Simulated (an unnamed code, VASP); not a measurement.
# Ga35N36 (V_Ga): VASP beside the unnamed code, part 2 of 2

Wanted: the spread between two codes on one cell, functional and k mesh. Of the first pair: The structure shown is the start of the unnamed-code relaxation below; VASP solves that cell, so the two are compared at the walk's first step.

VASP 6.6.1 and the unnamed code.

So far: Starting point; the unnamed code: relaxation, r2SCAN.

## 3. VASP: single point, r2SCAN, start cell, pair 1

Level of this step: r2SCAN, spin-polarised from a ferromagnetic start; plane waves and PAW (Ga_d, N) (VASP).

The same cell, functional and mesh now go to VASP, with its own data sets.

Lines of VASP's logs that name or quote its potential files are left out.

File INCAR:

```
SYSTEM = Ga35N36
PREC = Accurate
ENCUT = 580
EDIFF = 1E-06
NELM = 200
ISMEAR = 0
SIGMA = 0.01
LREAL = Auto
ALGO = Normal
METAGGA = R2SCAN
LASPH = .TRUE.
NELECT = 636
NBANDS = 368
ISPIN = 2
MAGMOM = 0 0 -0 0 0 0 0 0 0 -0 0 0 -0 0 -0 0 0 0 -0 0 0 0 0 -0 -0 -0 -0 -0 0 -0 0 0 0 -0 0 0 0 0 -0 0.21 0.01 0.03 -0 0 0 0 0 0.07 0.01 0 -0 0.42 0.01 0.03 0.45 0.23 0.01 0.03 -0 0.03 -0 0 -0 0.07 0.01 0 -0 0 0 0 -0
LORBIT = 11
LWAVE = .FALSE.
LCHARG = .FALSE.
ISIF = 2
ISYM = 0
NUPDOWN = 2
GGA_COMPAT = .FALSE.
LMIXTAU = .TRUE.
```

File POSCAR:

```
Ga35N36
1.0
    9.5498178172      0.0000000000      0.0000000000
   -4.7749089086      8.2703848312      0.0000000000
    0.0000000000      0.0000000000     10.3676634614
Ga N
35 36
Direct
    0.2199607299      0.1111193758      0.2538662650
    0.1062440878      0.2166767371      0.4989552390
    0.2219167349      0.1074919751      0.7532073190
    0.1137609442      0.2210296180      0.9958849492
    0.2189127828      0.4464121169      0.2517442826
    0.1116551611      0.5600706732      0.5023311202
    0.2224837558      0.4426638028      0.7451052042
    0.1144077986      0.5542668320      0.9965601255
    0.2169556595      0.7736036630      0.2475967714
    0.1136514393      0.8939124540      0.4969297103
    0.2243215300      0.7835185584      0.7480952703
    0.1121131274      0.8943961074      0.0007076366
    0.5547335286      0.1056782747      0.2484648551
    0.4441886918      0.2171603906      0.4979907015
    0.5609918021      0.1154722567      0.7509888828
    0.4492528680      0.2216341848      0.0003218217
    0.5509381360      0.4390364021      0.2482719476
    0.5524938103      0.4419383227      0.7454910191
    0.4457522407      0.5570478393      0.9949204118
    0.5596372758      0.7760219302      0.2494293926
    0.4495859367      0.8933078872      0.5014630364
    0.5577018107      0.7807375511      0.7453945654
    0.4420259860      0.8922196670      0.9980069317
    0.8875526484      0.1101520689      0.2542520800
    0.7821929012      0.2263498057      0.4967368028
    0.8884606616      0.1151095166      0.7523392353
    0.7788053127      0.2250197588      0.0037941566
    0.8916463849      0.4416964959      0.2475003177
    0.7737984604      0.5496721244      0.5001126840
    0.8877644473      0.4431474562      0.7542683102
    0.7818001333      0.5581360595      0.9959814030
    0.8859649766      0.7719108760      0.2485613089
    0.7817226706      0.8930660605      0.5025240277
    0.8835987965      0.7772310638      0.7506995215
    0.7747594569      0.8829093384      0.9991643767
    0.2166055400      0.1102729823      0.4384787389
    0.1115188551      0.2242942787      0.1834550289
    0.2217602454      0.1090638487      0.9424495728
    0.1118179610      0.2271961993      0.6857861491
    0.2174057064      0.4442356765      0.4358744877
    0.1159041794      0.5601915866      0.1859628264
    0.2240619846      0.4412128425      0.9404240441
    0.1075808462      0.5531786118      0.6918627352
    0.2230444217      0.7824303381      0.4351993115
    0.1055525705      0.8839975587      0.1876025401
    0.2200453052      0.7751755367      0.9421602115
    0.1101030207      0.8933078872      0.6893549377
    0.5521437357      0.1053155346      0.4365496639
    0.4498866559      0.2256243256      0.1899174300
    0.5603504961      0.1129330762      0.9350226342
    0.4418450662      0.2181276974      0.6914769202
    0.5609380569      0.4491931241      0.4388645539
    0.4432573175      0.5518485649      0.1841302051
    0.5511412090      0.4436311097      0.9409063128
    0.4404829770      0.5534204385      0.6843393428
    0.5509329887      0.7734827497      0.4354886727
    0.4394069719      0.8890759197      0.1888564388
    0.5572916357      0.7824303381      0.9349261804
    0.4452527443      0.8942751941      0.6894513915
    0.8830898615      0.1091847621      0.4369354789
    0.7732100481      0.2219969249      0.1905926063
    0.8935841314      0.1165604769      0.9369517091
    0.7718314033      0.2186113509      0.6885833078
    0.8892683462      0.4476212505      0.4339454127
    0.7788334155      0.5513649114      0.1861557339
    0.8913496052      0.4450820700      0.9335758280
    0.7812603638      0.5578942328      0.6840499816
    0.8913693384      0.7814630313      0.4417581663
    0.7773018150      0.8856903457      0.1840337514
    0.8836711119      0.7767474103      0.9398453216
    0.7745286375      0.8904059666      0.6850145191
```

File KPOINTS:

```
Points of the shifted mesh
1
Reciprocal
 0.2500000000  0.2500000000  0.2500000000 1
```

PAW data sets: Ga_d and N (PBE family, release 64).

Started as:

```bash
$ export OMP_NUM_THREADS=3
$ mpirun -np 1 vasp_std
```

Numbers of over 12 decimals in the logs are rounded to 6 here.

Log:

```text
[banner, memory and clock lines left out]
running    1 mpi-ranks, on    1 nodes
[...]
Offloading initialized ...    1 GPUs detected
[...]
|                                                                             |
|               ----> ADVICE to this user running VASP <----                  |
|                                                                             |
|     You enforced a specific xc type in the INCAR file but a different       |
|     [... a line on the potential file left out ...]
|     I HOPE YOU KNOW WHAT YOU ARE DOING!                                     |
|                                                                             |

 LDA part: xc-table for (None), standard interpolation
 POSCAR, INCAR and KPOINTS ok, starting setup
[...]
entering main loop
       N       E                     dE             d eps       ncg     rms          rms(c)
DAV:   1     0.130453524726E+05    0.13045E+05   -0.24177E+05  1472   0.352E+03
DAV:   2     0.265075194506E+04   -0.10395E+05   -0.99515E+04  1472   0.103E+03
DAV:   3    -0.401302843825E+03   -0.30521E+04   -0.28781E+04  1728   0.358E+02
DAV:   4    -0.873278642610E+03   -0.47198E+03   -0.45831E+03  1600   0.138E+02
DAV:   5    -0.937198860143E+03   -0.63920E+02   -0.63280E+02  2528   0.497E+01BRMIX: very serious problems
 the old and the new charge density differ
 old charge density:   635.00000 new  636.00000
    0.427E+01
DAV:   6    -0.757220472819E+03    0.17998E+03   -0.20341E+02  2272   0.641E+01    0.133E+01
DAV:   7    -0.763083785685E+03   -0.58633E+01   -0.61825E+01  1664   0.184E+01    0.114E+01
DAV:   8    -0.763438699716E+03   -0.35491E+00   -0.79914E+00  1928   0.220E+01    0.693E+00
DAV:   9    -0.764055094713E+03   -0.61639E+00   -0.41722E+00  2064   0.848E+00    0.468E+00
[...]
DAV:  22    -0.763716892500E+03   -0.13304E-05   -0.13036E-05  1400   0.181E-02    0.507E-03
DAV:  23    -0.763716891111E+03    0.13889E-05   -0.30955E-06  1064   0.154E-02    0.299E-03
DAV:  24    -0.763716890827E+03    0.28333E-06   -0.26359E-06  1032   0.693E-03
   1 F= -.76371689E+03 E0= -.76371689E+03  d E =-.706337E-14  mag=     2.0000
```

Hardware: 1 × NVIDIA H100 80GB HBM3 (shared with other runs) with 1 MPI rank × 3 threads of AMD EPYC 7R13 (Zen 3), shared host.

From OUTCAR (step 3):

```text
  FREE ENERGIE OF THE ION-ELECTRON SYSTEM (eV)
  ---------------------------------------------------
  free  energy   TOTEN  =      -763.7168908275 eV

  energy  without entropy=     -763.7168908275  energy(sigma->0) =     -763.71689083

 magnetization (x)
# of ion       s       p       d       tot
------------------------------------------
    1       -0.000  -0.000   0.000  -0.000
    2       -0.003  -0.005   0.003  -0.005
    3       -0.000  -0.000  -0.000  -0.000
    4       -0.000   0.000   0.000   0.001
    5       -0.003  -0.003   0.007   0.001
    6       -0.005  -0.004   0.006  -0.003
    7       -0.003  -0.004   0.006  -0.001
    8       -0.000   0.000   0.000   0.000
    9       -0.000  -0.000   0.000   0.000
   10       -0.001  -0.001  -0.000  -0.002
   11        0.000   0.000   0.000   0.000
   12       -0.000  -0.000   0.000  -0.000
   13       -0.000  -0.001   0.000  -0.001
[...]
--------------------------------------------------
tot          0.023   1.387   0.072   1.482

[... 1 further part left out ...]
```

The run ends at a pressure of 2.99 GPa, with forces up to 2.3 eV/Å.

## 4. Comparison

Known differences besides the potentials themselves: VASP starts from the moments at which the unnamed code ended; VASP keeps PBE cores, the unnamed code makes them for the functional; fixed occupations in the unnamed code, narrow Gaussian smearing in VASP; the cutoff is 500 eV in the unnamed code and 580 eV in VASP (PREC = Accurate, projectors in real space). Total energies have different zeros and are not compared.

Forces on 8 of the 71 atoms, those with the largest forces and the largest differences (eV/Å; atoms numbered as in POSCAR):

| atom | unnamed code x, y, z | VASP x, y, z |
| --- | --- | --- |
| Ga2 | 0.035, 2.100, -0.061 | 0.020, 2.144, -0.066 |
| Ga14 | -0.849, 1.582, 0.248 | -0.871, 1.610, 0.243 |
| Ga17 | -0.047, 1.456, 1.048 | -0.039, 1.476, 1.059 |
| Ga21 | 0.107, -1.977, -0.317 | 0.101, -1.995, -0.298 |
| Ga33 | -1.027, -1.790, -0.961 | -1.055, -1.791, -0.969 |
| N52 | 0.431, -1.946, -0.701 | 0.374, -1.931, -0.692 |
| N55 | 0.488, 0.626, 1.483 | 0.492, 0.654, 1.430 |
| N56 | 0.573, 2.025, 0.293 | 0.583, 1.968, 0.322 |

The forces differ by 16 meV/Å r.m.s., which is 2.3 % of the r.m.s. force of 0.706 eV/Å (both taken over all components). Moments aren't recorded for both runs of this pair, so they may hold unlike magnetic states. The cell carries a charge of -1 e against a uniform background, so its pressure also hangs on how the neutralising background is counted, and in a defect's cell a gap may be the spacing between its levels.

## 5. The unnamed code: relaxation, r2SCAN

This run makes the geometry at which the two programs are then compared.

The structure compared here is the end of the unnamed-code relaxation.

This is the run of step 2 again, met here at its other cell.

## 6. VASP: single point, r2SCAN, relaxed atoms in a fixed cell, pair 2

The same cell, functional and mesh now go to VASP, with its own data sets.

INCAR is that of step 3.

File POSCAR:

```
Ga35N36
1.0
    9.5498178171     -0.0000000087      0.0000000000
   -4.7749089011      8.2703848355      0.0000000000
    0.0000000000      0.0000000000     10.3676634600
Ga N
35 36
Direct
    0.2220400000      0.1113200000      0.2491600000
    0.1125500000      0.2251400000      0.4987800000
    0.2215400000      0.1110600000      0.7492700000
    0.1103700000      0.2225800000      0.9994800000
    0.2235300000      0.4448700000      0.2531100000
    0.1143100000      0.5558100000      0.4988000000
    0.2203200000      0.4436000000      0.7463800000
    0.1105200000      0.5557100000      0.9993800000
    0.2223100000      0.7772900000      0.2494500000
    0.1106500000      0.8890600000      0.4989100000
    0.2220400000      0.7776600000      0.7491300000
    0.1105700000      0.8891100000      0.9996700000
    0.5548300000      0.1102700000      0.2502100000
    0.4415900000      0.2222800000      0.4997500000
    0.5553800000      0.1110100000      0.7486000000
    0.4438100000      0.2222500000      0.9990100000
    0.5544700000      0.4450900000      0.2492900000
    0.5560300000      0.4437500000      0.7469800000
    0.4436000000      0.5559400000      0.9977700000
    0.5545700000      0.7757300000      0.2530700000
    0.4436100000      0.8852200000      0.4989200000
    0.5562300000      0.7795400000      0.7465800000
    0.4439600000      0.8891400000      0.9994500000
    0.8890500000      0.1105700000      0.2506700000
    0.7774200000      0.2222300000      0.4975900000
    0.8886100000      0.1112400000      0.7487300000
    0.7771900000      0.2225000000      0.9998400000
    0.8893500000      0.4448500000      0.2502000000
    0.7773300000      0.5581000000      0.4997700000
    0.8887600000      0.4443400000      0.7485800000
    0.7773800000      0.5558400000      0.9990900000
    0.8883100000      0.7776000000      0.2491900000
    0.7748800000      0.8873000000      0.4989600000
    0.8886900000      0.7781700000      0.7493400000
    0.7770600000      0.8893100000      0.9995400000
    0.2208800000      0.1104100000      0.4375300000
    0.1109000000      0.2216000000      0.1867000000
    0.2214000000      0.1110700000      0.9374600000
    0.1101800000      0.2211000000      0.6880100000
    0.2049200000      0.4357000000      0.4343400000
    0.1110500000      0.5557400000      0.1867300000
    0.2204800000      0.4441100000      0.9370600000
    0.1102600000      0.5560400000      0.6878100000
    0.2211500000      0.7783800000      0.4376500000
    0.1109600000      0.8886400000      0.1876800000
    0.2215400000      0.7781800000      0.9374500000
    0.1108400000      0.8888300000      0.6877200000
    0.5538600000      0.1110900000      0.4382800000
    0.4439100000      0.2214800000      0.1865600000
    0.5551800000      0.1115000000      0.9372300000
    0.4435200000      0.2213100000      0.6879600000
    0.5655100000      0.4341500000      0.4323900000
    0.4441400000      0.5552500000      0.1862900000
    0.5554500000      0.4442100000      0.9373300000
    0.4443000000      0.5557800000      0.7052600000
    0.5640400000      0.7947600000      0.4345200000
    0.4439400000      0.8885100000      0.1868700000
    0.5555000000      0.7791400000      0.9372200000
    0.4436500000      0.8894800000      0.6878600000
    0.8887100000      0.1108900000      0.4383200000
    0.7775700000      0.2220400000      0.1880500000
    0.8881000000      0.1115100000      0.9373700000
    0.7774200000      0.2222700000      0.6870900000
    0.8882500000      0.4457200000      0.4382600000
    0.7781200000      0.5557200000      0.1866400000
    0.8881700000      0.4444600000      0.9372100000
    0.7784700000      0.5562100000      0.6879800000
    0.8892500000      0.7787900000      0.4375500000
    0.7777400000      0.8885500000      0.1868700000
    0.8885500000      0.7782200000      0.9375300000
    0.7786900000      0.8896200000      0.6881100000
```

KPOINTS is that of step 3.

Log:

```text
[banner, memory and clock lines left out]
running    1 mpi-ranks, on    1 nodes
[...]
Offloading initialized ...    1 GPUs detected
[...]
[... a notice as in an earlier step ...]

 LDA part: xc-table for (None), standard interpolation
 POSCAR, INCAR and KPOINTS ok, starting setup
[...]
entering main loop
       N       E                     dE             d eps       ncg     rms          rms(c)
DAV:   1     0.130952107088E+05    0.13095E+05   -0.24146E+05  1472   0.352E+03
DAV:   2     0.265887627119E+04   -0.10436E+05   -0.99869E+04  1472   0.103E+03
DAV:   3    -0.407289558914E+03   -0.30662E+04   -0.28854E+04  1728   0.359E+02
DAV:   4    -0.877872064154E+03   -0.47058E+03   -0.45847E+03  1568   0.138E+02
DAV:   5    -0.939641826623E+03   -0.61770E+02   -0.61223E+02  2528   0.490E+01BRMIX: very serious problems
 the old and the new charge density differ
 old charge density:   635.00000 new  635.99999
    0.429E+01
DAV:   6    -0.759596285331E+03    0.18005E+03   -0.20537E+02  2272   0.627E+01    0.133E+01
DAV:   7    -0.765435488829E+03   -0.58392E+01   -0.63147E+01  1664   0.157E+01    0.115E+01
DAV:   8    -0.765699547015E+03   -0.26406E+00   -0.59266E+00  2000   0.127E+01    0.720E+00
DAV:   9    -0.766370239306E+03   -0.67069E+00   -0.44537E+00  2048   0.802E+00    0.460E+00
[...]
DAV:  23    -0.765965507478E+03   -0.20410E-05   -0.11934E-05  1496   0.132E-02    0.291E-03
DAV:  24    -0.765965506314E+03    0.11640E-05   -0.10872E-06   888   0.118E-02    0.164E-03
DAV:  25    -0.765965505687E+03    0.62717E-06   -0.33921E-07   840   0.522E-03
   1 F= -.76596551E+03 E0= -.76596551E+03  d E =-.161131E-14  mag=     2.0000
```

Parts of OUTCAR (step 6):

```text
  FREE ENERGIE OF THE ION-ELECTRON SYSTEM (eV)
  ---------------------------------------------------
  free  energy   TOTEN  =      -765.9655056870 eV

  energy  without entropy=     -765.9655056870  energy(sigma->0) =     -765.96550569

 magnetization (x)
# of ion       s       p       d       tot
------------------------------------------
    1       -0.000  -0.000   0.000  -0.000
    2       -0.003  -0.005   0.004  -0.004
    3       -0.000  -0.000   0.000  -0.000
    4       -0.000   0.000   0.001   0.001
    5       -0.003  -0.003   0.005  -0.001
    6       -0.004  -0.003   0.006  -0.000
    7       -0.004  -0.009   0.007  -0.006
    8       -0.000   0.000   0.001   0.001
    9       -0.000  -0.000   0.000   0.000
   10       -0.000  -0.001  -0.000  -0.001
   11       -0.000   0.000   0.000   0.000
   12       -0.000   0.000   0.000   0.000
   13       -0.001  -0.001   0.000  -0.001
[...]
--------------------------------------------------
tot          0.007   1.382   0.088   1.477

[... 1 part as in an earlier step ...]
```

The run ends at a pressure of 3.32 GPa, with forces up to 0.075 eV/Å.

## 7. Side by side

What differs besides the data sets and the points named for the pairs above, as far as they apply: site moments are counted in spheres of each program's own size. Total energies have different zeros and are not compared.

Both answers:

```csv
quantity,unnamed code,VASP,difference
"total moment, fixed by the input (μB)",2.00,2.00,0.00
moment on N55 (μB),0.45,0.43,+0.02
moment on N52 (μB),0.42,0.41,+0.02
moment on N56 (μB),0.23,0.21,+0.01
moment on N40 (μB),0.21,0.20,+0.01
moment on N48 (μB),0.07,0.06,+0.01
moment on N64 (μB),0.07,0.06,+0.01
```

The cell carries a charge of -1 e against a uniform background, so its pressure also hangs on how the neutralising background is counted, and in a defect's cell a gap may be the spacing between its levels.

## 8. Outcome

```yaml
r_m_s_force_difference_single_point_r2scan_start_cell_pair_1: 2.3 % of the r.m.s. force
difference_in_moment_on_n55_single_point_r2scan_relaxed_atoms_in_a_fixed_cell_pair_2: 0.016 μB
```

What this shows: The r.m.s. force difference is 2.3 % of the r.m.s. force (single point, r2SCAN, start cell, pair 1), within the 3 % picked in this series as the mark of a large difference. How closely two codes agree says nothing of how well the functional describes the real material.

[Lines on the potential files, build, host, timing and source positions are cut from VASP's logs without a mark.]

[Logs are printed without paths, hosts, clocks, repeated set-up lines and the standing remarks that a program may print on its own settings, such as how far it seeks lower states.]

[Hosts, paths, dates, database ids (printed as entryN), source tags and the programs' standing remarks are cut or masked in the printed files.]

[VASP runs that did not converge can be left out without a line of their own.]
